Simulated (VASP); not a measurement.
# VMo (Cmmm) in VASP: further runs, part 3 of 3

VASP 6.6.1.

## (4) Electric field gradients, PBEsol (10.84 Å³/atom)

This run uses another cell than the first one, of 10.84 Å³/atom.

INCAR

```
SYSTEM = VMo
  PREC = Accurate
  ENCUT = 520
  EDIFF = 1E-8
  ISMEAR = -1
  SIGMA = 0.05
  LREAL = .FALSE.
  LASPH = .TRUE.
  NELM = 100
  ALGO = Normal
  ISIF = 2
  LWAVE = .FALSE.
  LCHARG = .FALSE.
  GGA = PS
  LEFG = .TRUE.
  NBANDS = 20
```

KPOINTS

```
Automatic mesh
0
G
  14 14 9
  0 0 0
```

POSCAR

```
VMo
1.0
    1.3967095646     -2.0206635899      0.0000000000
    1.3967095646      2.0206635899      0.0000000000
    0.0000000000      0.0000000000      3.8423129708
V Mo
1 1
Direct
    0.5000000000      0.5000000000      0.5000000000
    0.0000000000      0.0000000000      0.0000000000
```

Potentials or basis: VASP PAW PBE potentials, release 64 (V_sv, Mo_sv).

Launch:

```console
> cat potpaw_PBE.64/V_sv/POTCAR potpaw_PBE.64/Mo_sv/POTCAR > POTCAR
> mpirun -np 1 vasp_std > vasp.out
```

OUTCAR:

```text
SYSTEM = VMo
   PREC = Accurate
   ENCUT = 520
   EDIFF = 1E-8
   ISMEAR = -1
   LREAL = .FALSE.
   LASPH = .TRUE.
   NELM = 100
   ISIF = 2
   GGA = PS

 ion  position               nearest neighbor table
   1  0.500  0.500  0.500-   2 2.38   2 2.38   2 2.38   2 2.38   2 2.79   2 2.79   2 2.79   2 2.79

   2  0.000  0.000  0.000-   1 2.38   1 2.38   1 2.38   1 2.38   1 2.79   1 2.79   1 2.79   1 2.79

  LATTYP: Found a base centered orthorhombic cell.
 ALAT       =     2.7934191292
 B/A-ratio  =     1.4467314044
 C/A-ratio  =     1.3754874557

  Lattice vectors:

 A1 = (   1.3967095646,  -2.0206635899,   0.0000000000)
 A2 = (   1.3967095646,   2.0206635899,   0.0000000000)
 A3 = (   0.0000000000,   0.0000000000,   3.8423129708)

Analysis of symmetry for initial positions (statically):
=====================================================================
 Subroutine PRICEL returns:
 Original cell was already a primitive cell.

 Routine SETGRP: Setting up the symmetry group for a
 base centered orthorhombic supercell.

 Subroutine GETGRP returns: Found  8 space group operations
 (whereof  8 operations were pure point group operations)
 out of a pool of  8 trial point group operations.

The static configuration has the point symmetry D_2h.

Analysis of symmetry for dynamics (positions and initial velocities):
=====================================================================
 Subroutine PRICEL returns:
 Original cell was already a primitive cell.

 Routine SETGRP: Setting up the symmetry group for a
 base centered orthorhombic supercell.

 Subroutine GETGRP returns: Found  8 space group operations
 (whereof  8 operations were pure point group operations)
 out of a pool of  8 trial point group operations.

The dynamic configuration has the point symmetry D_2h.

 Subroutine INISYM returns: Found  8 space group operations
 (whereof  8 operations are pure point group operations),
 and found     1 'primitive' translations

----------------------------------------------------------------------------------------

                                     Primitive cell

  volume of cell :      21.6882

  direct lattice vectors                    reciprocal lattice vectors
     1.396709565 -2.020663590  0.000000000     0.357984231 -0.247443465  0.000000000
     1.396709565  2.020663590  0.000000000     0.357984231  0.247443465  0.000000000
     0.000000000  0.000000000  3.842312971     0.000000000  0.000000000  0.260259903

  length of vectors
     2.456395520  2.456395520  3.842312971     0.435179248  0.435179248  0.260259903

  position of ions in fractional coordinates (direct lattice)
     0.500000000  0.500000000  0.500000000
     0.000000000  0.000000000  0.000000000

  ion indices of the primitive-cell ions
   primitive index   ion index
                 1           1
                 2           2

----------------------------------------------------------------------------------------

 KPOINTS: Automatic mesh

Automatic generation of k-mesh.
 Grid dimensions read from file:
[... 71 lines left out ...]
   ISIF   =      2    stress and relaxation
   ISYM   =      2    0-nonsym 1-usesym 2-fastsym
   POTIM  = 0.5000    time-step for ionic-motion
   TEBEG  =    0.0;   TEEND  =   0.0 temperature during run
   PSTRESS=    0.0 pullay stress
   NELECT =      27.0000    total number of electrons
   NUPDOWN=      -1.0000    fix difference up-down
   EMIN   =  10.00;   EMAX   =-10.00  energy-range for DOS
   EFERMI =   0.00;   METHOD = LEGACY
   ISMEAR =    -1;   SIGMA  =   0.05  broadening in eV -4-tet -1-fermi 0-gaus
   EFERMI_NEDOS =   21; number of points for ismear=-14 and -15
   IALGO  =     38    algorithm
   IMIX   =      4    mixing-type and parameters
     AMIX     =   0.40;   BMIX     =  1.00
     AMIX_MAG =   1.60;   BMIX_MAG =  1.00
  volume/ion in A,a.u.               =      10.84        73.18
  Fermi-wavevector in a.u.,A,eV,Ry     =   1.761118  3.328031 42.198970  3.101537
  Thomas-Fermi vector in A             =   2.829750
   LORBIT       =      0    0 simple, 1 ext, 2 COOP (PROOUT), +10 PAW based schemes
   GGA     = PS    functional components
   LHFCALC =     F    Hartree Fock is set to
   AEXX    =    0.0000 exact exchange contribution
   IVDW    =     0    specifies the selected vdW correction
   LEPSILON=     F    determine dielectric tensor
   LRPA    =     F    only Hartree local field effects (RPA)
 non-spin polarized calculation
  energy-cutoff  :      520.00
  volume of cell :       21.69
 maximum number of plane-waves:       605
   NGX =  9   NGY =  9   NGZ = 15

 number of electron      26.9999990 magnetization

 Free energy of the ion-electron system (eV)
  ---------------------------------------------------
  ext. energy  EPLUGINS =         0.00000000
  ---------------------------------------------------
  free energy    TOTEN  =       -19.83919903 eV

  energy without entropy =      -19.83077246  energy(sigma->0) =      -19.83498575

 E-fermi :  15.7892     XC(G=0): -15.0277

 val. band max:       15.7862862636   @ k =   0.3571   0.2857   0.2222
 cond. band min:      15.7950473066   @ k =   0.0714   0.0000   0.0000
 fundamental gap:      0.0087610430
 Fermi energy:        15.7891617977

 k-point     1 :       0.0000    0.0000    0.0000
  band No.  band energies     occupation
      1     -47.6446      2.00000
      2     -44.7947      2.00000
      3     -22.3379      2.00000
      4     -21.1555      2.00000
      5     -20.7599      2.00000
      6     -18.4108      2.00000
[... 541 lines left out ...]
     19      20.9731      0.00000
     20      29.1613      0.00000

 [... further k-points ...]

------------------------ aborting loop because EDIFF is reached ----------------------------------------

  FORCE on cell =-STRESS in cart. coord.  units (eV):
  Direction    XX          YY          ZZ          XY          YZ          ZX
  --------------------------------------------------------------------------------------
  -------------------------------------------------------------------------------------
  Total       14.8682242     14.2652934     14.6459193     -0.0000000      0.0000000      0.0000000
  in kB     1098.3653628   1053.8248519   1081.9429548     -0.0000000      0.0000000      0.0000000
  external PRESSURE =    1078.0443898 kB  Pullay stress =       0.0000000 kB

 VOLUME and BASIS-vectors are now :
 -----------------------------------------------------------------------------
  energy-cutoff  :      520.00
  volume of cell :       21.69
      direct lattice vectors                 reciprocal lattice vectors
     1.396709565 -2.020663590  0.000000000     0.357984231 -0.247443465  0.000000000
     1.396709565  2.020663590  0.000000000     0.357984231  0.247443465  0.000000000
     0.000000000  0.000000000  3.842312971     0.000000000  0.000000000  0.260259903

 POSITION                                       TOTAL-FORCE (eV/Angst)
 -----------------------------------------------------------------------------------
      1.39671      0.00000      1.92116         0.000000     -0.000000      0.000000
      0.00000      0.00000      0.00000        -0.000000      0.000000      0.000000
 -----------------------------------------------------------------------------------
    total drift:                               -0.000000     -0.000000     -0.000000

  FREE ENERGIE OF THE ION-ELECTRON SYSTEM (eV)
  ---------------------------------------------------
  free  energy   TOTEN  =       -19.8391990342 eV

  energy  without entropy=      -19.8307724617  energy(sigma->0) =      -19.83498575

 Electric field gradients (V/A^2)
---------------------------------------------------------------------
 ion       V_xx      V_yy      V_zz      V_xy      V_xz      V_yz
---------------------------------------------------------------------
   1       2.132    -8.896     6.764    -0.000    -0.000    -0.000
   2      -4.630   -45.144    49.774     0.000    -0.000    -0.000
---------------------------------------------------------------------

 Electric field gradients after diagonalization (V/A^2)
 (convention: |V_zz| > |V_xx| > |V_yy|)
----------------------------------------------------------------------
 ion       V_xx      V_yy      V_zz     asymmetry (V_yy - V_xx)/ V_zz
----------------------------------------------------------------------
   1       6.764     2.132    -8.896       0.521
   2     -45.144    -4.630    49.774       0.814
----------------------------------------------------------------------

           NMR quadrupolar parameters

 Cq : quadrupolar parameter    Cq=e*Q*V_zz/h
 eta: asymmetry parameters     (V_yy - V_xx)/ V_zz
 Q  : nuclear electric quadrupole moment in mb (millibarn)
----------------------------------------------------------------------
 ion       Cq(MHz)       eta       Q (mb)
----------------------------------------------------------------------
   1      -0.022       0.521       1.000
   2       0.120       0.814       1.000
----------------------------------------------------------------------
```

OSZICAR:

```text
N       E                     dE             d eps       ncg     rms          rms(c)
DAV:   1     0.296138436277E+03    0.29614E+03   -0.15615E+04 11424   0.153E+03
DAV:   2    -0.132976901576E+02   -0.30944E+03   -0.30008E+03 12132   0.481E+02
DAV:   3    -0.214270882010E+02   -0.81294E+01   -0.79878E+01 12268   0.880E+01
DAV:   4    -0.214879667011E+02   -0.60879E-01   -0.60836E-01 11796   0.777E+00
DAV:   5    -0.214884944630E+02   -0.52776E-03   -0.52776E-03 12108   0.758E-01    0.425E+01
DAV:   6    -0.207926346324E+02    0.69586E+00   -0.12439E+01 11936   0.398E+01    0.187E+01
DAV:   7    -0.211155665699E+02   -0.32293E+00   -0.18785E+01 12272   0.350E+01    0.137E+01
DAV:   8    -0.198440069050E+02    0.12716E+01   -0.65680E+00 12084   0.303E+01    0.231E+00
DAV:   9    -0.198416680120E+02    0.23389E-02   -0.44558E-02 11544   0.209E+00    0.137E+00
DAV:  10    -0.198395534045E+02    0.21146E-02   -0.39474E-03 12100   0.528E-01    0.469E-01
DAV:  11    -0.198392063902E+02    0.34701E-03   -0.14068E-03 11880   0.269E-01    0.969E-02
DAV:  12    -0.198391995903E+02    0.68000E-05   -0.89314E-05 12016   0.862E-02    0.187E-02
DAV:  13    -0.198391994263E+02    0.16397E-06   -0.13424E-06 11792   0.124E-02    0.108E-02
DAV:  14    -0.198391991421E+02    0.28419E-06   -0.10599E-06 11992   0.910E-03    0.221E-03
DAV:  15    -0.198391990522E+02    0.89905E-07   -0.36160E-08  9312   0.172E-03    0.567E-04
DAV:  16    -0.198391990384E+02    0.13838E-07   -0.28442E-09  5852   0.502E-04    0.734E-05
DAV:  17    -0.198391990342E+02    0.41482E-08   -0.21984E-10  5788   0.161E-04
   1 F= -.19839199E+02 E0= -.19834986E+02  d E =-.842657E-02
```

It took 2.1 min on 1 thread of Oxide Virtual Turin-like, shared host; peak memory 0.2 GiB.

Results:

| Property | Result |
| --- | --- |
| Free energy | -19.8392 eV |
| Pressure | 107.8 GPa |
| Band gap on the k mesh | zero (an odd number of electrons rules out a gap without spin polarisation) |
| Largest electric field gradient by atom | V -8.9; Mo +49.8 V/Å² |

Levels at points of the mesh, in eV from the Fermi level:
```
           k point  band 11  band 12  band 13  band 14  band 15  band 16  band 17  band 18
(0.00, 0.00, 0.00)    -3.74    -1.17    -0.76    -0.04     2.59     2.65     3.06     3.66
(0.50, 0.00, 0.00)    -2.91    -1.87    -1.50    -0.24     2.01     2.50     3.38     4.71
(0.50, 0.50, 0.00)    -5.09    -3.58     2.72     3.19     3.98     4.47     5.63     6.03
```

Electric field gradients, principal values (V/Å²):
```
atom   least   middle  greatest (by size)
 1 V   2.132    6.764              -8.896
2 Mo  -4.630  -45.144              49.774
```

Caveat: the cell stands under pressure; without QUAD_EFG the Cq values of the log hold for a quadrupole moment of 1 mb, not for the nuclei; the PAW data sets were made with another functional, which shifts forces and pressure a little.
